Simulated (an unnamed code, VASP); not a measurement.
# Cross-check of CaF2 (Fluorite) between VASP and the unnamed code, part 2 of 2

Wanted: the spread between two codes on one cell, functional and k mesh. The cell is taken from a series of VASP runs on this material, whose earlier steps may have relaxed, scaled or displaced it; both programs get it as it stands.

VASP 6.6.1 and the unnamed code.

So far. Step 2 (VASP: band structure, PBE with D3(BJ)): The run ends at a pressure of 0.11 GPa. Step 6 (VASP: single point, PBE with D3(BJ)): The run ends at a pressure of 0.11 GPa.

## 7. The unnamed code: single point, PBE with D3(BJ)

Level of this step: the unnamed code beside VASP: Kohn-Sham DFT, plane waves, PBE with D3(BJ) (unnamed code).

The same cell, functional, mesh and smearing now go to the unnamed code, which takes its cutoff from its data sets.

The cell is taken from a series of VASP runs on this material, whose earlier steps may have relaxed, scaled or displaced it; both programs get it as it stands.

File input.yaml:

```yaml
crystal:
  lattice:
    - [0.0, 2.7369642867, 2.7369642867]
    - [2.7369642867, 0.0, 2.7369642867]
    - [2.7369642867, 2.7369642867, 0.0]
  atoms:
    - { symbol: Ca, position: [0.0, 0.0, 0.0] }
    - { symbol: F, position: [0.25, 0.25, 0.25] }
    - { symbol: F, position: [0.75, 0.75, 0.75] }
hamiltonian:
  xc: pbe
  pseudopotentials: { kind: paw }
  dispersion: d3bj
kpoints:
  mp_grid: { grid: [12, 12, 12] }
scf:
  occupations: { method: tetrahedron }
output:
  forces: true
  stress: true
  write_density: true
  write_potential: true
  elf: true
  volumetric_format: npy
```

Started as:

```sh
dft run input.yaml --threads 2 --pin off --max-ram 4608MiB --backend cpu --events-out ev --progress --plain --runs-dir out
```

Numbers of over 12 decimals in the logs are rounded to 6 here.

What it wrote:

```text
Warning: output.forces, output.stress, relax.cell or npt_langevin: where a Kohn–Sham band that disperses or a degenerate level is filled in part under the method tetrahedron, the forces or the stress that this run publishes need not agree with its energy (scf.occupations.method in the input reference, under Limitations); prefer a smearing scheme for the forces or the stress
[...]
--- Band table (eV; the first three rows and the last of 72) ---
  k-point 0: bands = [... 8 lower, 1.1801, 3.0100, 3.0100, 3.0100, 10.5253, 12.4087, 12.4087, 14.4368]
  k-point 1: bands = [... 8 lower, 1.2380, 2.9254, 2.9773, 2.9773, 10.7090, 12.4233, 12.4233, 14.3667]
  k-point 2: bands = [... 8 lower, 1.3926, 2.7136, 2.8875, 2.8875, 11.1961, 12.4628, 12.4628, 14.2020]
  k-point 71: bands = [... 8 lower, 2.2303, 2.2303, 2.9892, 3.1742, 11.6915, 12.9789, 13.1590, 13.1590]
[key lines of the parts left out:]
SCF converged after 6 iterations
Free energy (F): -3440.273236 eV
Fermi energy:    3.263417 eV
P = ⅓ Tr σ = -0.2015 GPa (-2.015 kbar)
```

The job ended after 1.2 s (2 threads of Intel Xeon Platinum 8488C (Sapphire Rapids), shared host; peak memory 0.37 GiB; 1.9 s of CPU time).

The run ends at a pressure of -0.20 GPa.

## 8. Comparison

Both answers:

```
                                        quantity  unnamed  VASP  difference
                                  pressure (GPa)   -0.20   0.11       -0.31
pressure without the unnamed code's Pulay correction (GPa)   -0.77   0.11       -0.88
                          gap on the k mesh (eV)   7.262  7.239      +0.022
```

A gap on the mesh is an upper bound, since the band edges may lie between its points. The unnamed code's pressure holds a Pulay correction of 0.57 GPa; VASP's holds none.

## 9. VASP: dielectric response, PBE with D3(BJ)

The response to a field tests empty states and converges slowly with the mesh.

File INCAR:

```
SYSTEM = CaF2
PREC = Accurate
ENCUT = 520
EDIFF = 1E-08
NELM = 100
ISMEAR = 0
SIGMA = 0.01
LREAL = .FALSE.
ALGO = Normal
GGA = PE
IVDW = 12
NBANDS = 18
LORBIT = 11
LWAVE = .FALSE.
LCHARG = .FALSE.
KPAR = 2
LEPSILON = .TRUE.
```

File POSCAR:

```
CaF2
1.0
    0.0000000000      2.7369642867      2.7369642867
    2.7369642867      0.0000000000      2.7369642867
    2.7369642867      2.7369642867      0.0000000000
Ca F
1 2
Direct
    0.0000000000      0.0000000000      0.0000000000
    0.2500000000      0.2500000000      0.2500000000
    0.7500000000      0.7500000000      0.7500000000
```

File KPOINTS:

```
Automatic mesh
0
Gamma
10 10 10
0 0 0
```

The projector-augmented-wave data sets are Ca_sv and F (PBE family, release 64).

Started as:

```sh
mpirun -np 2 vasp_std
```

What it wrote:

```text
[... set-up lines as in an earlier step ...]
 entering main loop
       N       E                     dE             d eps       ncg     rms          rms(c)
DAV:   1     0.217459367508E+03    0.21746E+03   -0.13792E+04  1692   0.136E+03
DAV:   2    -0.797631007677E+01   -0.22544E+03   -0.22036E+03  2096   0.363E+02
DAV:   3    -0.182299461961E+02   -0.10254E+02   -0.10225E+02  1846   0.826E+01
DAV:   4    -0.186355137466E+02   -0.40557E+00   -0.40524E+00  2796   0.123E+01
[...]
DAV:  15    -0.173331131649E+02   -0.16285E-07   -0.28933E-08  2092   0.179E-03    0.276E-04
DAV:  16    -0.173331131459E+02    0.18976E-07   -0.22565E-09  1414   0.488E-04    0.403E-05
DAV:  17    -0.173331131468E+02   -0.83810E-09   -0.66752E-10   916   0.196E-04
   1 F= -.17799654E+02 E0= -.17799654E+02  d E =-.465671E-98
 Linear response reoptimize wavefunctions to high precision
DAV:   1    -0.173331131479E+02    0.46654E+00   -0.24897E-10  1032   0.965E-05
DAV:   2    -0.173331131479E+02    0.17280E-10   -0.11773E-10   882   0.531E-05
 Linear response G [H, r] |phi>, progress :
  Direction:   1
[...]
RMM:  17    -0.156392530358E+00    0.78717E-06   -0.90080E-08  7738   0.154E-04    0.630E-05
RMM:  18    -0.156392300706E+00    0.22965E-06   -0.68505E-09  6401   0.735E-05    0.262E-06
 change of polarisation eV/A/(eV/A) component  2 :    -0.000     0.287    -0.002
 dielectric tensor                  component  2 :    -0.000     2.267    -0.008
 Linear response to external field, progress :
  Direction:   3
       N       E                     dE             d eps       ncg     rms          rms(c)
RMM:   1    -0.148530729605E+00   -0.14853E+00   -0.20817E-01  7910   0.365E+00
RMM:   2    -0.151341057321E+00   -0.28103E-02   -0.23533E-02  6829   0.788E-01    0.680E-01
RMM:   3    -0.146106749409E+00    0.52343E-02   -0.90372E-03  6688   0.702E-01    0.343E-01
RMM:   4    -0.151010131522E+00   -0.49034E-02   -0.48038E-03  7218   0.556E-01    0.110E-01
[...]
RMM:  16    -0.156393391089E+00    0.12290E-05   -0.17367E-07  8198   0.239E-04    0.307E-04
RMM:  17    -0.156392542013E+00    0.84908E-06   -0.71201E-08  7836   0.165E-04    0.679E-05
RMM:  18    -0.156392293962E+00    0.24805E-06   -0.48141E-08  6570   0.772E-05    0.249E-06
 change of polarisation eV/A/(eV/A) component  3 :    -0.001    -0.001     0.287
 dielectric tensor                  component  3 :    -0.003    -0.003     2.267
 Born effective charges drift removed
```

From OUTCAR (step 9):

```text
  Total       0.01344     0.01344     0.01344     0.00000     0.00000    -0.00000
  in kB       0.52514     0.52514     0.52514     0.00000     0.00000    -0.00000
  external pressure =        0.53 kB  Pullay stress =        0.00 kB

 POSITION                                       TOTAL-FORCE (eV/Angst)
 -----------------------------------------------------------------------------------
      0.00000      0.00000      0.00000        -0.000000     -0.000000     -0.000000
      1.36848      1.36848      1.36848         0.000000      0.000000      0.000000
      4.10545      4.10545      4.10545        -0.000000     -0.000000     -0.000000
 -----------------------------------------------------------------------------------
    total drift:                                0.000000     -0.000000      0.000000

 Edisp (eV)   -0.46654

 Edisp (eV)   -0.46654

 MACROSCOPIC STATIC DIELECTRIC TENSOR (including local field effects in DFT)
 ------------------------------------------------------
           2.267150     0.000000     0.000000
           0.000000     2.267150     0.000000
          -0.000000    -0.000000     2.267150
 ------------------------------------------------------

[... 1 part as in an earlier step ...]

[... 1 further part left out ...]
```

## 10. The unnamed code: dielectric response, PBE with D3(BJ)

The same cell, functional and mesh now go to the unnamed code, which takes its cutoff from its data sets.

The cell is taken from a series of VASP runs on this material, whose earlier steps may have relaxed, scaled or displaced it; both programs get it as it stands.

input.yaml, the sections that differ from step 7:

```yaml
kpoints:
  mp_grid: { grid: [10, 10, 10] }
scf:
  occupations: { method: fixed }
dielectric:
  method: response
# crystal, hamiltonian: as in step 7
# output: removed
```

Started as:

```sh
dft run input.yaml --threads 2 --pin off --max-ram 4608MiB --backend cpu --events-out ev --progress --plain --runs-dir out
```

What it wrote:

```text
[...]
Crystal: 3 atoms, lattice volume = 41.005 Å³
Basis set: ecut = 420 eV, 821 PW (Γ), exchange–correlation on 54×54×54 points (8 copies of the dense FFT grid, shifted against one another)
Bands: 16, of which v1, the nominal top of the filled ones, is band 12 counted from 1 (11 counted from 0)
Symmetry: 48 space group operations
k-points: 102 of 1000 (irreducible under 8 space group operations, time reversal used)
[...]
0.00000    2.36868    0.00000
         0.00000   -0.00000    2.36868
    site 1:
        -1.18434    0.00000    0.00000
        -0.00000   -1.18434   -0.00000
         0.00000    0.00000   -1.18434
    site 2:
        -1.18434    0.00000    0.00000
        -0.00000   -1.18434   -0.00000
         0.00000    0.00000   -1.18434
  Z* charge neutrality: 3.977e-5 e pre-enforcement
  k-mesh period / interband length: 38.7 Å / 0.86 Å = 45.16 at k = (0.0000, 0.0000, 0.0000), direct gap 7.515 eV — 14 or more, which is no proof of convergence
[key lines of the parts left out:]
SCF converged after 10 iterations
Free energy (F): -3440.273273 eV
Fermi energy:    3.263664 eV
```

Run time: 7.3 s. Hardware: 2 threads; peak memory 0.49 GiB.

## 11. Comparison

The two programs side by side:

```
                                     quantity  unnamed  VASP  difference
                                        ε∞ xx    2.28   2.27     +0.44 %
                                        ε∞ yy    2.28   2.27     +0.44 %
                                        ε∞ zz    2.28   2.27     +0.44 %
Born charge of Ca1 (mean of the diagonal) (e)    2.37   2.36        0.00
 Born charge of F2 (mean of the diagonal) (e)   -1.18  -1.18        0.00
```

## 12. What came out

```yaml
difference_in_gap_over_the_path_points_band_structure_pbe_with_d3_bj: 0.022 eV
difference_in_gap_on_the_k_mesh_single_point_pbe_with_d3_bj: 0.022 eV
difference_in_eps_infinity_xx_dielectric_response_pbe_with_d3_bj: 0.44 %
```

**Reading.** The difference in gap on the k mesh is 0.022 eV (single point, PBE with D3(BJ)), within the 0.08 eV picked in this series as the mark of a large difference. Band structure, PBE with D3(BJ), the unnamed code's all-electron LAPW method: the difference in gap over the path points goes from 0.022 to 0.015 eV. Such differences can come from data sets, numerical settings and the points named under the comparisons, not from the functional's error against experiment.

[Lines on the potential files, build, host, timing and source positions are cut from VASP's logs without a mark.]

[Logs are printed without paths, hosts, clocks, repeated set-up lines and the standing remarks that a program may print on its own settings, such as how far it seeks lower states.]

[Hosts, paths, dates, database ids (printed as entryN), source tags and the programs' standing remarks are cut or masked in the printed files.]
